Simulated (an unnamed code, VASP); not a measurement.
# GaP: VASP beside the unnamed code

One calculation is typed for both programs; each brings its own data sets and cutoff. How far apart do they land? The cell is taken from a series of VASP runs on this material, whose earlier steps may have relaxed, scaled or displaced it; both programs get it as it stands.

Program: the unnamed code. Level of theory: plane waves, with VASP 6.6.1 beside it; zone-centre phonons at LDA. Results are calculated unless marked as measured.

### 1. The structure

The structure is hexagonal, space group P6_3mc (No. 186). Conventional cell: a = 3.799 Å, b = 3.799 Å, c = 6.266 Å, α = 90.00°, β = 90.00°, γ = 120.00°. Nearest to Ga lie 4 P at 2.33 to 2.34 Å. Nearest to P lie 4 Ga at 2.33 to 2.34 Å. Farther neighbours are not listed.

As a file:

```cif
data_structure
_symmetry_space_group_name_H-M 'P 1'
_symmetry_Int_Tables_number 1
_cell_length_a 3.7991
_cell_length_b 3.7991
_cell_length_c 6.2665
_cell_angle_alpha 90.000
_cell_angle_beta 90.000
_cell_angle_gamma 120.000
_cell_volume 78.33
loop_
_atom_site_label
_atom_site_type_symbol
_atom_site_fract_x
_atom_site_fract_y
_atom_site_fract_z
_atom_site_occupancy
Ga1 Ga 0.33333 0.66667 0.00011 1
Ga2 Ga 0.66667 0.33333 0.50011 1
P3 P 0.33333 0.66667 0.37389 1
P4 P 0.66667 0.33333 0.87389 1
```

### 2. The unnamed code: zone-centre phonons, LDA

The unnamed code runs on its default PAW (the set named soft_2) files.

Second derivatives magnify differences that forces hide, and they need a tight electronic threshold.

input.yaml reads:

```yaml
crystal:
  lattice:
    - [3.799078879, 0.0, 0.0]
    - [-1.8995394395, 3.2900988203, 0.0]
    - [0.0, 0.0, 6.2664566905]
  atoms:
    - { symbol: Ga, position: [0.3333333333, 0.6666666667, 0.0001122826] }
    - { symbol: Ga, position: [0.6666666667, 0.3333333333, 0.5001122826] }
    - { symbol: P, position: [0.3333333333, 0.6666666667, 0.3738877174] }
    - { symbol: P, position: [0.6666666667, 0.3333333333, 0.8738877174] }
hamiltonian:
  xc: lda
  pseudopotentials: { kind: paw }
kpoints:
  mp_grid: { grid: [10, 10, 6] }
scf:
  occupations: { method: fixed }
phonons:
  method: dfpt
  qpoints: [[0, 0, 0]]
  dielectric: true
  rigid_motions: translations
```

On the command line:

```bash
$ dft run input.yaml --threads 4 --pin off --max-ram 9216MiB --backend cpu --events-out ev --progress --plain --runs-dir out
```

Numbers of over 12 decimals in the logs are rounded to 6 here.

What it wrote:

```text
Engine: dft, x86_64-unknown-linux-gnu
Pseudopotentials: kind: paw
Pseudopotential: Ga, paw, valence charge 13, recommended cutoff 420 eV (normal), Ga.paw
Pseudopotential: P, paw, valence charge 5, recommended cutoff 420 eV (normal), P.paw
Functional definition: SPW92
  exchange = slater_x
  correlation = pw_c
Crystal: 4 atoms, lattice volume = 78.327 Å³
Basis set: ecut = 420 eV, 1521 PW (Γ), exchange–correlation on 54×54×96 points (8 copies of the dense FFT grid, shifted against one another)
Bands: 22, of which v1, the nominal top of the filled ones, is band 18 counted from 1 (17 counted from 0)
Symmetry: 12 space group operations
k-points: 172 of 600 (irreducible under 2 space group operations, time reversal used)
Non-local potential: Ga, projectors of the file, l = 0: 2, l = 1: 2, l = 2: 3, l = 3: 1
Non-local potential: P, projectors of the file, l = 0: 2, l = 1: 2, l = 2: 2
PAW form: soft (Blöchl's): semilocal exchange-correlation on the pseudo side does not see the compensation charge
PAW frozen core: Ga, regenerated for the run's functional, and the local potential with it (the file was generated under x = pbe(κ = 0.804, μ = 0.219515), c = pbe(β = 0.066725))
PAW frozen core: P, regenerated for the run's functional, and the local potential with it (the file was generated under x = pbe(κ = 0.804, μ = 0.219515), c = pbe(β = 0.066725))
PAW one-centre angular grid: Ga, 590 points (default); XC on 64 Gauss nodes
PAW one-centre angular grid: P, 110 points (default); XC on 64 Gauss nodes
Initial density: superposition of atomic densities (neutral atoms: chi_scale 0, normalization atom), corrected by the library's trained network
Initial wavefunctions: pseudopotential atomic-orbital guess
Functional: x = slater, c = lda
SCF iter   1: F=—  HF=-8867.513443 eV  |F-HF|=—  |Δ(HF+E_count)|=         —  Δρ=6.48e-3  dr2=3.12e-2  ethr=1.77e-3  ⟨swp⟩=5.2  Hψ=15946  notcnv=0  defer=336
preconditioner: auto → Resta (q_TF=auto, 2.397 Å⁻¹)  ε∞=4.2  [insulator: Δε(μ)=1.238 eV  Ē_g=14.020 eV  n_scr=22 (ndim 8)  ℏωp=25.2 eV  f_vac=0.019  ε∞_Penn≈4.2]
SCF iter   2: F=—  HF=-8867.502534 eV  |F-HF|=—  |Δ(HF+E_count)|=   1.09e-2  Δρ=3.26e-3  dr2=6.30e-3  ethr=8.68e-5  ⟨swp⟩=2.1  Hψ=6312  notcnv=0  defer=344
SCF iter   3: F=—  HF=-8867.500888 eV  |F-HF|=—  |Δ(HF+E_count)|=   1.65e-3  Δρ=5.73e-4  dr2=2.28e-4  ethr=1.75e-5  ⟨swp⟩=3.9  Hψ=7565  notcnv=0  defer=343
SCF iter   4: F=—  HF=-8867.500847 eV  |F-HF|=—  |Δ(HF+E_count)|=   4.02e-5  Δρ=3.05e-4  dr2=5.24e-5  ethr=6.34e-7  ⟨swp⟩=2.0  Hψ=7233  notcnv=0  defer=341
SCF iter   5: F=—  HF=-8867.500801 eV  |F-HF|=—  |Δ(HF+E_count)|=   4.65e-5  Δρ=7.18e-5  dr2=5.19e-6  ethr=1.45e-7  ⟨swp⟩=2.0  Hψ=6877  notcnv=0  defer=312
SCF iter   6: F=—  HF=-8867.500802 eV  |F-HF|=—  |Δ(HF+E_count)|=   8.52e-7  Δρ=1.84e-5  dr2=2.22e-7  ethr=1.44e-8  ⟨swp⟩=3.0  Hψ=5728  notcnv=0  defer=300
SCF iter   7: F=—  HF=-8867.500802 eV  |F-HF|=—  |Δ(HF+E_count)|=   1.07e-7  Δρ=2.88e-6  dr2=6.42e-9  ethr=6.18e-10  ⟨swp⟩=2.0  Hψ=6614  notcnv=0  defer=313
SCF iter   8: F=—  HF=-8867.500802 eV  |F-HF|=—  |Δ(HF+E_count)|=  5.17e-10  Δρ=7.49e-7  dr2=3.25e-10  ethr=1.78e-11  ⟨swp⟩=2.0  Hψ=6880  notcnv=0  defer=312
SCF iter   9: F=-8867.500802 eV  HF=-8867.500802 eV  |F-HF|=0.00e0  |Δ(HF+E_count)|=  1.02e-10  Δρ=7.11e-8  dr2=5.52e-12  ethr=1.00e-12  ⟨swp⟩=11.5  Hψ=26385  notcnv=0
SCF 1 converged in 9 iterations: F = -8867.500802 eV  dr2 = 5.52e-12
  greatest PAW one-centre occupation: 0.994 electrons in one spin orbital (limit 2), on the Ga atom at site 1 (counted from 0), in its partial waves of l = 2
NSCF: frozen V_eff on 2 k-points
DFPT response loops at Γ: preconditioner auto → Resta (q_TF=auto, 2.397 Å⁻¹)  ε∞=6.8 (no band partly filled); β = 1.00, the filter's whole step (`scf.mixing.beta` (0.50) is not read by the response loops at its default; to damp them type it under 1.00, their step now; it binds the ground state too); Broyden in place of MSR1
── the response to a field inside a basis, on 14×14×8 k-points: an SCF that follows is theirs, and a resumed run solves both again ──
Bands: 19, of which v1, the nominal top of the filled ones, is band 18 counted from 1 (17 counted from 0)
k-points: 224 of 1568 (irreducible under 4 space group operations, time reversal used)
Initial density: handed on by an earlier stage of this run
Initial wavefunctions: pseudopotential atomic-orbital guess (no wavefunctions were taken with the density)
Eigensolver: Dense (224 Hₖ)
SCF iter   1: F=—  HF=-8867.495674 eV  |F-HF|=—  |Δ(HF+E_count)|=         —  Δρ=1.50e-4  dr2=6.38e-6  ethr=1.00e-1
preconditioner: auto → Resta (q_TF=auto, 2.397 Å⁻¹)  ε∞=4.9  [insulator: Δε(μ)=1.375 eV  Ē_g=12.806 eV  n_scr=22 (ndim 8)  ℏωp=25.2 eV  f_vac=0.015  ε∞_Penn≈4.9]
SCF iter   2: F=—  HF=-8867.495674 eV  |F-HF|=—  |Δ(HF+E_count)|=   4.93e-7  Δρ=1.21e-4  dr2=5.11e-6  ethr=1.77e-8
SCF iter   3: F=—  HF=-8867.495674 eV  |F-HF|=—  |Δ(HF+E_count)|=   1.12e-7  Δρ=1.61e-5  dr2=8.34e-8  ethr=1.42e-8
SCF iter   4: F=-8867.495673 eV  HF=-8867.495673 eV  |F-HF|=2.16e-8  |Δ(HF+E_count)|=   7.15e-7  Δρ=4.13e-6  dr2=6.45e-9  ethr=2.32e-10
SCF 1 converged in 4 iterations: F = -8867.495673 eV  dr2 = 6.45e-9
DFPT response loops at Γ: preconditioner auto → Resta (q_TF=auto, 2.397 Å⁻¹)  ε∞=6.6 (no band partly filled); β = 1.00, the filter's whole step (`scf.mixing.beta` (0.50) is not read by the response loops at its default; to damp them type it under 1.00, their step now; it binds the ground state too); Broyden in place of MSR1
WARN: field response: ε∞ stands inside a basis, on 14×14×8 points; the force constants stand on the 10×10×6 k-mesh, whose period is 10.44 times the interband length at k = (0.0000, 0.0000, 0.0000), direct gap 1.287 eV, under 14: take them and everything formed from them as unconverged, and compare with a denser kpoints.mp_grid
SCF converged after 9 iterations
Free energy (F): -8867.500802 eV
Harris-Foulkes:  -8867.500802 eV  (|F-HF|=0.00e0)
Internal energy: -8867.500802 eV  (E = F + TS)
E sigma→0 (E₀):  -8867.500802 eV
Fermi energy:    7.371531 eV
--- Per-component energies (eV) ---
  E_band       = -116.747580
  E_kinetic    = 375.426126
  E_local      = -4372.300310  (includes V_loc(G=0)·N_el)
  E_nonlocal   = 924.155014
  E_hartree    = 2020.350828
  E_xc         = -261.313880
  E_vxc        = -240.691557  (∫ρ·V_xc dr)
  E_paw        = -4905.657206  (= ΣΔE_a)
  E_vpaw       = -844.038249  (= ΣTr[D̂ρ^β])
  E_aug_tail   = -0.000249  (compensation charges beyond the density's cutoff)
  E_ewald      = -2651.852788
  E_core_change = 3.691663  (= ΣΔE_core)
  E_smearing   = -0.000000  (= −TS)
  E_closure    = -0.000000  (closes the sum)
  Σ components = -8867.500802   (vs F -8867.500802, Δ=0.00e0)
--- Band table (eV; the first three rows and the last of 172) ---
  k-point 0: bands = [... 14 lower, 6.0604, 7.1693, 7.3715, 7.3715, 8.6587, 9.2616, 10.8940, 10.8940]
  k-point 1: bands = [... 14 lower, 6.1294, 6.2436, 7.2551, 7.2551, 8.7500, 9.9369, 10.9948, 10.9948]
  k-point 2: bands = [... 14 lower, 6.3278, 6.3278, 6.9672, 6.9672, 9.0205, 9.9533, 11.2750, 11.2750]
  k-point 171: bands = [... 14 lower, 3.1465, 3.6469, 4.7972, 5.2704, 10.1479, 10.7856, 11.2753, 12.4360]
--- Phonons (Γ-DFPT): 4 representative perturbations + reference, on 172 of 600 k-points (Σ response iterations 13) ---
  k mesh reduced under 2 symmetry operations, with k and −k counted as one. Each operation leaves every solved perturbation unchanged. A smaller set is not considered because the run solves the response to a homogeneous field
  ASR residual: 2.901e-5 → 0.000e0 eV/Å²; symmetrization residual: 5.151e-5 eV/Å²
  ASR residual per site (eV/Å²): 2.52e-5 2.52e-5 2.90e-5 2.90e-5
  Γ frequencies (cm⁻¹): 0.00 0.00 0.00 75.71 75.71 232.40 356.58 356.58 362.31 365.52 365.52 373.97
  ε∞ (high-frequency dielectric tensor):
       10.266569     0.000000     0.000000
       -0.000000    10.266569    -0.000000
        0.000000    -0.000000    10.712726
  ε⁰ (static dielectric tensor: ions relaxed, cell fixed):
       11.899784    -0.000000    -0.000000
       -0.000000    11.899784    -0.000000
       -0.000000    -0.000000    12.678056
  ε⁰ − ε∞ (ionic part):
        1.633215    -0.000000    -0.000000
       -0.000000     1.633215    -0.000000
       -0.000000    -0.000000     1.965331
  softest optical mode at Γ: 75.71 cm⁻¹; the repairs (sum rule, projections) moved no ω² at Γ by more than (2.38 cm⁻¹)²
  Born effective charges Z* (e; rows j = field, columns β = displacement):
    site 0:
         1.92991    0.00000    0.00000
        -0.00000    1.92991   -0.00000
         0.00000   -0.00000    2.09850
    site 1:
         1.92991    0.00000   -0.00000
         0.00000    1.92991    0.00000
        -0.00000    0.00000    2.09850
    site 2:
        -1.92991   -0.00000   -0.00000
        -0.00000   -1.92991   -0.00000
        -0.00000    0.00000   -2.09850
    site 3:
        -1.92991    0.00000    0.00000
         0.00000   -1.92991    0.00000
         0.00000   -0.00000   -2.09850
  Z* charge neutrality: 1.768e-3 e pre-enforcement
  solved inside a basis spanned on kpoints, on 14×14×8 k-points, its susceptibility summed on 18×18×10: ε∞ is read to err by 3.5e-2, Z* by 1.4e-2 e (field_mesh: kpoints solves on kpoints); Z* is corrected for what the basis lacks
  optical modes at Γ without the LO–TO term, one row a degenerate level:
      ω (cm⁻¹)  modes    IR ((D/Å)²/amu)
         75.71      2             0.0000
        232.40      1             0.0000
        356.58      2             0.0000
[...]
optical modes at Γ + LO–TO along q̂ = [1.0000, 0.0000, 0.0000]:
      ω (cm⁻¹)  modes    IR ((D/Å)²/amu)
[...]
optical modes at Γ + LO–TO along q̂ = [0.0000, 1.0000, 0.0000]:
      ω (cm⁻¹)  modes    IR ((D/Å)²/amu)
[...]
373.97      1             0.0000
        393.52      1             8.0133
  optical modes at Γ + LO–TO along q̂ = [0.0000, 0.0000, 1.0000]:
      ω (cm⁻¹)  modes    IR ((D/Å)²/amu)
         75.71      2             0.0000
        232.40      1             0.0000
        356.58      2             0.0000
        365.52      2            16.0267
        373.97      1             0.0000
        394.15      1             9.4745
--- Phonons (arbitrary-q DFPT): 1 explicit q-point ---
  q = [0, 0, 0] (of the zone-centre solve; hermiticity 3.95e-6, symmetrization 2.26e-6): 0.00 0.00 0.00 75.71 75.71 232.40 356.58 356.58 362.31 365.52 365.52 373.97
  sum rule: each row above includes the acoustic sum rule's correction from the zone centre's row sums; it moved no ω² by more than (0.50 cm⁻¹)²
```

It took 2 min on 4 threads of AMD EPYC 7R43, shared host; peak memory 1.6 GiB; 7.6 min of CPU time.

Reading the cycles: dr2 is the Hartree energy of the density residual (eV), the measure of convergence; HF is the Harris–Foulkes estimate of the energy, which meets the free energy F at convergence.

[end of part 1 of 3]

[Lines on the potential files, build, host, timing and source positions are cut from VASP's logs without a mark.]

[Logs are printed without paths, hosts, clocks, repeated set-up lines and the standing remarks that a program may print on its own settings, such as how far it seeks lower states.]

[Hosts, paths, dates, database ids (printed as entryN), source tags and the programs' standing remarks are cut or masked in the printed files.]
